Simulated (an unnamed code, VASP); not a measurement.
# BeS: VASP beside the unnamed code, part 2 of 2

One calculation is typed for both programs; each brings its own data sets. How far apart do they land? The cell is taken from a series of runs on this material, whose earlier steps may have relaxed, scaled, displaced or heated it; both programs get it as it stands.

VASP 6.6.1 and the unnamed code.

So far: Set-up; VASP: zone-centre phonons, PBE.

### 3. The unnamed code: zone-centre phonons, PBE

Level of this step: the unnamed code beside VASP: Kohn-Sham DFT, plane waves, PBE (unnamed code).

The unnamed code runs on its default PAW (the set named soft_2) files.

The same cell, functional and mesh now go to the unnamed code, which takes its cutoff from its data sets.

Input file input.yaml:

```yaml
crystal:
  lattice:
    - [0.0, 2.4621465662, 2.4621465662]
    - [2.4621465662, 0.0, 2.4621465662]
    - [2.4621465662, 2.4621465662, 0.0]
  atoms:
    - { symbol: Be, position: [0.0, 0.0, 0.0] }
    - { symbol: S, position: [0.25, 0.25, 0.25] }
kpoints:
  mp_grid: { grid: [8, 8, 8] }
hamiltonian:
  xc: pbe
scf:
  occupations: { method: fixed }
output:
  eigenvalues: true
phonons:
  method: dfpt
  dielectric: true
  rigid_motions: translations
  qmesh: [4, 4, 4]
  temperatures: { t_max: 1000, t_step: 50 }
  qpath:
    path:
      - [[0.0, 0.0, 0.0], [-0.5, -0.5, 0.0], [-0.375, -0.375, 0.25]]
      - [[-0.375, 0.0, 0.375], [0.0, 0.0, 0.0], [0.0, 0.0, 0.5], [-0.5, -0.25, 0.25], [-0.5, -0.5, 0.0]]
    npoints: 10
```

Launch:

```sh
$ dft run input.yaml --threads 2 --pin off --max-ram 5120MiB --backend cpu --events-out ev --progress --plain --runs-dir out
```

Numbers of over 12 decimals in the logs are rounded to 6 here.

What it wrote:

```text
Warning: phonons: the dynamical matrix that this run interpolates holds no multipole term above the dipole-dipole one, and a site of this crystal is no centre of inversion, so its interpolated transverse optical and acoustic branches and sound speeds can stay off near Gamma, and the density of states and the thermodynamics with them. What a run solves at a wave vector of phonons.qpoints, Gamma apart, where the deck admits one, is free of this, and under fd what a larger phonons.supercell samples
Engine: dft, aarch64-unknown-linux-gnu
Pseudopotentials: kind: paw
Pseudopotential: Be, paw, valence charge 2, recommended cutoff 420 eV (normal), Be.paw
Pseudopotential: S, paw, valence charge 6, recommended cutoff 420 eV (normal), S.paw
Functional definition: PBE
  parameter kappa = 0.804
  parameter beta = 0.066725
  exchange = pbe_x(kappa = kappa, mu = beta*pi^2/3)
  correlation = pbe_c(beta = beta)
Crystal: 2 atoms, lattice volume = 29.852 Å³
Basis set: ecut = 420 eV, 561 PW (Γ), exchange–correlation on 48×48×48 points (8 copies of the dense FFT grid, shifted against one another)
Bands: 8, of which v1, the nominal top of the filled ones, is band 4 counted from 1 (3 counted from 0)
Symmetry: 24 space group operations
k-points: 95 of 512 (irreducible under 4 space group operations, time reversal used)
Non-local potential: Be, projectors of the file, l = 0: 2, l = 1: 2, l = 2: 1
Non-local potential: S, projectors of the file, l = 0: 2, l = 1: 2, l = 2: 2
PAW form: soft (Blöchl's): semilocal exchange-correlation on the pseudo side does not see the compensation charge
PAW one-centre angular grid: Be, 110 points (default); XC on 64 Gauss nodes
PAW one-centre angular grid: S, 110 points (default); XC on 64 Gauss nodes
Initial density: superposition of atomic densities (neutral atoms: chi_scale 0, normalization atom), corrected by the library's trained network
Initial wavefunctions: pseudopotential atomic-orbital guess
Functional: x = pbe(κ = 0.804, μ = 0.219515), c = pbe(β = 0.066725)
SCF iter   1: F=—  HF=-996.958548 eV  |F-HF|=—  |Δ(HF+E_count)|=         —  Δρ=5.79e-4  dr2=7.20e-5  ethr=1.77e-3  ⟨swp⟩=4.7  Hψ=5487  notcnv=0  defer=149
preconditioner: auto → none  [insulator: Δε(μ)=3.206 eV  Ē_g=12.521 eV  n_scr=0 (ndim 8)  ℏωp=19.2 eV  f_vac=0.000  ε∞_Penn≈3.4]
SCF iter   2: F=—  HF=-996.958233 eV  |F-HF|=—  |Δ(HF+E_count)|=   3.15e-4  Δρ=4.55e-4  dr2=6.01e-5  ethr=9.00e-7  ⟨swp⟩=2.1  Hψ=2073  notcnv=0  defer=180
SCF iter   3: F=—  HF=-996.958253 eV  |F-HF|=—  |Δ(HF+E_count)|=   2.09e-5  Δρ=1.57e-4  dr2=2.81e-6  ethr=7.51e-7  ⟨swp⟩=2.0  Hψ=1089  notcnv=0  defer=149
SCF iter   4: F=—  HF=-996.958281 eV  |F-HF|=—  |Δ(HF+E_count)|=   2.74e-5  Δρ=5.70e-5  dr2=7.89e-7  ethr=3.51e-8  ⟨swp⟩=2.2  Hψ=1116  notcnv=0  defer=20
SCF iter   5: F=—  HF=-996.958283 eV  |F-HF|=—  |Δ(HF+E_count)|=   2.26e-6  Δρ=1.99e-5  dr2=1.51e-7  ethr=9.87e-9  ⟨swp⟩=2.6  Hψ=1138  notcnv=0
SCF iter   6: F=—  HF=-996.958283 eV  |F-HF|=—  |Δ(HF+E_count)|=   1.78e-8  Δρ=3.39e-6  dr2=4.39e-9  ethr=1.89e-9  ⟨swp⟩=2.5  Hψ=1162  notcnv=0
SCF iter   7: F=-996.958283 eV  HF=-996.958283 eV  |F-HF|=5.48e-11  |Δ(HF+E_count)|=   1.30e-9  Δρ=4.41e-7  dr2=7.79e-11  ethr=1.25e-12  ⟨swp⟩=6.8  Hψ=5184  notcnv=0
SCF 1 converged in 7 iterations: F = -996.958283 eV  dr2 = 7.79e-11
  greatest PAW one-centre occupation: 0.847 electrons in one spin orbital (limit 2), on the S atom at site 1 (counted from 0), in its partial waves of l = 0
DFPT response loops at Γ: preconditioner auto → none (the input reference at scf.mixing.eps_inf says where Resta's filter doesn't serve); β = 0.50; Broyden in place of MSR1
── the response to a field inside a basis, on 8×8×8 k-points: an SCF that follows is theirs, and a resumed run solves both again ──
Bands: 5, of which v1, the nominal top of the filled ones, is band 4 counted from 1 (3 counted from 0)
k-points: 60 of 512 (irreducible under 6 space group operations, time reversal used)
Initial density: handed on by an earlier stage of this run
Initial wavefunctions: pseudopotential atomic-orbital guess (no wavefunctions were taken with the density)
Eigensolver: Dense (60 Hₖ)
SCF iter   1: F=—  HF=-996.957977 eV  |F-HF|=—  |Δ(HF+E_count)|=         —  Δρ=5.36e-5  dr2=1.75e-7  ethr=1.00e-1
preconditioner: auto → none  [insulator: Δε(μ)=3.437 eV  Ē_g=10.315 eV  n_scr=0 (ndim 8)  ℏωp=19.2 eV  f_vac=0.000  ε∞_Penn≈4.5]
SCF iter   2: F=-996.957978 eV  HF=-996.957977 eV  |F-HF|=2.31e-7  |Δ(HF+E_count)|=   6.48e-7  Δρ=2.76e-5  dr2=3.76e-8  ethr=2.19e-9
SCF 1 converged in 2 iterations: F = -996.957978 eV  dr2 = 3.76e-8
DFPT response loops at Γ: mixed as the last ones told, above
NSCF: frozen V_eff on 29 k-points
NSCF: frozen V_eff on 576 k-points
DFPT response loops at q = (0, 0, 0.25) (fractional): mixed as the last ones told, above
NSCF: frozen V_eff on 300 k-points
DFPT response loops at q = (0, 0, -0.5) (fractional): preconditioner auto → Resta (q_TF=auto, 2.191 Å⁻¹)  ε∞=4.3 (no band partly filled); β = 1.00, the filter's whole step (`scf.mixing.beta` (0.50) is not read by the response loops at its default; to damp them type it under 1.00, their step now; it binds the ground state too); Broyden in place of MSR1
NSCF: frozen V_eff on 328 k-points
[...]
Internal energy: -996.958283 eV  (E = F + TS)
E sigma→0 (E₀):  -996.958283 eV
Fermi energy:    4.827180 eV
--- Per-component energies (eV) ---
  E_band       = -1.363938
  E_kinetic    = 126.948856
  E_local      = -120.739263  (includes V_loc(G=0)·N_el)
  E_nonlocal   = 32.607148
  E_hartree    = 37.170839
  E_xc         = -116.799065
  E_vxc        = -108.163352  (∫ρ·V_xc dr)
  E_paw        = -659.864906  (= ΣΔE_a)
  E_vpaw       = -6.358946  (= ΣTr[D̂ρ^β])
  E_aug_tail   = 0.000001  (compensation charges beyond the density's cutoff)
  E_ewald      = -296.281893
  E_smearing   = -0.000000  (= −TS)
  E_closure    = -0.000000  (closes the sum)
  Σ components = -996.958283   (vs F -996.958283, Δ=0.00e0)
--- Band table (eV; the first three rows and the last of 95) ---
  k-point 0: bands = ["-8.5664", "4.8272", "4.8272", "4.8272", "10.3345", "10.4943", "10.4943", "10.4943"]
  k-point 1: bands = ["-8.3999", "3.6782", "4.6422", "4.6422", "10.3015", "10.8288", "10.8288", "11.6868"]
  k-point 2: bands = ["-7.9438", "1.6713", "4.2692", "4.2692", "10.2310", "11.3520", "11.3520", "13.7494"]
  k-point 94: bands = ["-6.5323", "0.7459", "1.1935", "1.6939", "11.2476", "12.8993", "13.0820", "13.3996"]
--- Phonons (Γ-DFPT): 2 representative perturbations + reference, on 95 of 512 k-points (Σ response iterations 6) ---
  k mesh reduced under 4 symmetry operations, with k and −k counted as one. Each operation leaves every solved perturbation unchanged. A smaller set is not considered because the run solves the response to a homogeneous field
  ASR residual: 2.939e-4 → 0.000e0 eV/Å²; symmetrization residual: 3.189e-7 eV/Å²
  ASR residual per site (eV/Å²): 7.69e-5 2.94e-4
  Γ frequencies (cm⁻¹): 0.00 0.00 0.00 533.81 533.81 533.81
  ε∞ (high-frequency dielectric tensor):
        5.199789     0.000000    -0.000000
        0.000000     5.199789     0.000000
       -0.000000     0.000000     5.199789
  ε⁰ (static dielectric tensor: ions relaxed, cell fixed):
        7.449707     0.000000    -0.000000
        0.000000     7.449707     0.000000
       -0.000000     0.000000     7.449707
  ε⁰ − ε∞ (ionic part):
        2.249918    -0.000000    -0.000000
       -0.000000     2.249918     0.000000
       -0.000000     0.000000     2.249918
  softest optical mode at Γ: 533.81 cm⁻¹; the repairs (sum rule, projections) moved no ω² at Γ by more than (1.60 cm⁻¹)²
  Born effective charges Z* (e; rows j = field, columns β = displacement):
    site 0:
         1.65413   -0.00000   -0.00000
        -0.00000    1.65413    0.00000
        -0.00000    0.00000    1.65413
    site 1:
        -1.65413    0.00000    0.00000
         0.00000   -1.65413   -0.00000
         0.00000   -0.00000   -1.65413
  Z* charge neutrality: 2.346e-4 e pre-enforcement
  solved inside a basis spanned on kpoints, on 8×8×8 k-points, its susceptibility summed on 12×12×12: ε∞ is read to err by 1.3e-2, Z* by 6.6e-3 e (field_mesh: kpoints solves on kpoints); Z* is corrected for what the basis lacks
  optical modes at Γ without the LO–TO term, one row a degenerate level:
      ω (cm⁻¹)  modes    IR ((D/Å)²/amu)
        533.81      3            26.9200
  optical modes at Γ + LO–TO along q̂ = [1.0000, 0.0000, 0.0000]:
      ω (cm⁻¹)  modes    IR ((D/Å)²/amu)
        533.81      2            17.9467
        638.95      1             8.9733
  optical modes at Γ + LO–TO along q̂ = [0.0000, 1.0000, 0.0000]:
      ω (cm⁻¹)  modes    IR ((D/Å)²/amu)
        533.81      2            17.9467
        638.95      1             8.9733
  optical modes at Γ + LO–TO along q̂ = [0.0000, 0.0000, 1.0000]:
      ω (cm⁻¹)  modes    IR ((D/Å)²/amu)
        533.81      2            17.9467
        638.95      1             8.9733
--- Phonons (arbitrary-q DFPT): 8 irreducible q on the 4×4×4 mesh ---
  q = [0.0000, 0.0000, 0.0000] (star 1, of the zone-centre solve; hermiticity 8.65e-8, symmetrization 3.61e-15): -0.00 -0.00 0.00 533.81 533.81 533.81
  q = [0.0000, 0.0000, 0.2500] (star 8, 2 solved perturbations on 288 of 512 k-point pairs; hermiticity 5.90e-8, symmetrization 5.86e-10): 124.68 124.68 244.33 518.76 518.76 616.23
  q = [0.0000, 0.0000, -0.5000] (star 4, 2 solved perturbations on 150 of 512 k-point pairs; hermiticity 2.82e-7, symmetrization 2.56e-7): 166.62 166.62 356.87 510.64 510.64 584.68
  q = [0.0000, 0.2500, 0.2500] (star 6, 4 solved perturbations in 528 linear systems a pass and spin channel, the states on 164 of 512 k-point pairs; hermiticity 3.97e-8, symmetrization 1.20e-9): 171.50 171.50 247.75 498.63 498.63 635.42
  q = [0.0000, 0.2500, -0.5000] (star 24, 4 solved perturbations in 1600 linear systems a pass and spin channel, the states on 512 of 512 k-point pairs; hermiticity 3.99e-8, symmetrization 1.33e-9): 208.53 256.15 327.57 486.95 493.17 585.16
  q = [0.0000, 0.2500, -0.2500] (star 12, 4 solved perturbations in 904 linear systems a pass and spin channel, the states on 288 of 512 k-point pairs; hermiticity 7.11e-8, symmetrization 3.47e-8): 182.59 250.04 301.02 500.92 506.07 572.57
  q = [0.0000, -0.5000, -0.5000] (star 3, 4 solved perturbations in 308 linear systems a pass and spin channel, the states on 95 of 512 k-point pairs; hermiticity 2.18e-8, symmetrization 4.45e-10): 235.55 235.55 356.76 470.22 470.22 632.05
  q = [0.2500, -0.5000, -0.2500] (star 6, 4 solved perturbations in 502 linear systems a pass and spin channel, the states on 164 of 512 k-point pairs; hermiticity 1.15e-6, symmetrization 5.75e-7): 270.79 280.83 317.36 478.45 502.64 549.64
  sum rule: each row above includes the acoustic sum rule's correction from the zone centre's row sums; it moved no ω² by more than (1.58 cm⁻¹)²
  mesh force constants: q→R imaginary residual 1.04e-18; ASR residual 2.939e-4 → 0.000e0 eV/Å²; symmetrization residual 5.329e-15 eV/Å²
  interpolated dispersion: 63 rows × 6 modes
  density of states and harmonic sums: on the 24×24×24 q-mesh, interpolated from the force constants of a 4×4×4 supercell (with the dipole–dipole term)
  largest difference from the sums on the solved wave vectors: F 9.04e-3 eV, S 1.31e-5 and C_V 3.99e-6 eV/K
  zero-point energy: 0.142912 eV/cell   skipped modes (ω ≤ 0): 3   left out of the sums: 3.62e-5 of the cell's modes: C_V's classical limit lies that fraction below 3 k_B per atom; for a crystal, a wire or a layer, F and S can be off by more, and a phonons.interpolated_qmesh denser along its periods is the remedy for the sampling
[key lines of the parts left out:]
SCF converged after 7 iterations
Free energy (F): -996.958283 eV
```

Wall time 44 s (2 threads of Arm Neoverse V2, shared host).

### 4. Differences

Known differences besides the potentials themselves: fixed occupations in the unnamed code, narrow Gaussian smearing in VASP; VASP's run holds the zone centre alone; VASP's response is taken on the typed mesh, the unnamed code refines its own for the field response alone; the cutoff is 420 eV in the unnamed code and 600 eV in VASP. Total energies have different zeros and are not compared.

Compared:

```
                                     quantity  unnamed  VASP  difference
                                        ε∞ xx    5.20   5.24     -0.72 %
                                        ε∞ yy    5.20   5.24     -0.72 %
                                        ε∞ zz    5.20   5.24     -0.72 %
Born charge of Be1 (mean of the diagonal) (e)    1.65   1.66       -0.01
 Born charge of S2 (mean of the diagonal) (e)   -1.65  -1.66       +0.01
                   optical mode 1 to 3 (cm⁻¹)   533.8  533.3     +0.09 %
```

Modes are paired by rising frequency, not by their patterns, so a pair may set unlike modes beside each other; they are those without the splitting of longitudinal modes.

### 5. Outcome

```yaml
r_m_s_difference_of_the_optical_zone_centre_modes_each_program_s_sorted_by_frequency_zone_centre_phonons_pbe: 0.51 cm⁻¹
difference_in_eps_infinity_xx_zone_centre_phonons_pbe: -0.7 %
```

**Reading.** The r.m.s. difference of the optical zone-centre modes, each program's sorted by frequency is 0.51 cm⁻¹ (zone-centre phonons, PBE). Among the rows given in per cent, the largest difference of the zone-centre phonons, PBE pair is in ε∞ xx, -0.7 %. How closely two codes agree says nothing of how well the functional describes the real material.

[Lines on the potential files, build, host, timing and source positions are cut from VASP's logs without a mark.]

[Logs are printed without paths, hosts, clocks, repeated set-up lines and the standing remarks that a program may print on its own settings, such as how far it seeks lower states.]

[Hosts, paths, dates, database ids (printed as entryN), source tags and the programs' standing remarks are cut or masked in the printed files.]

[VASP runs that did not converge can be left out without a line of their own.]
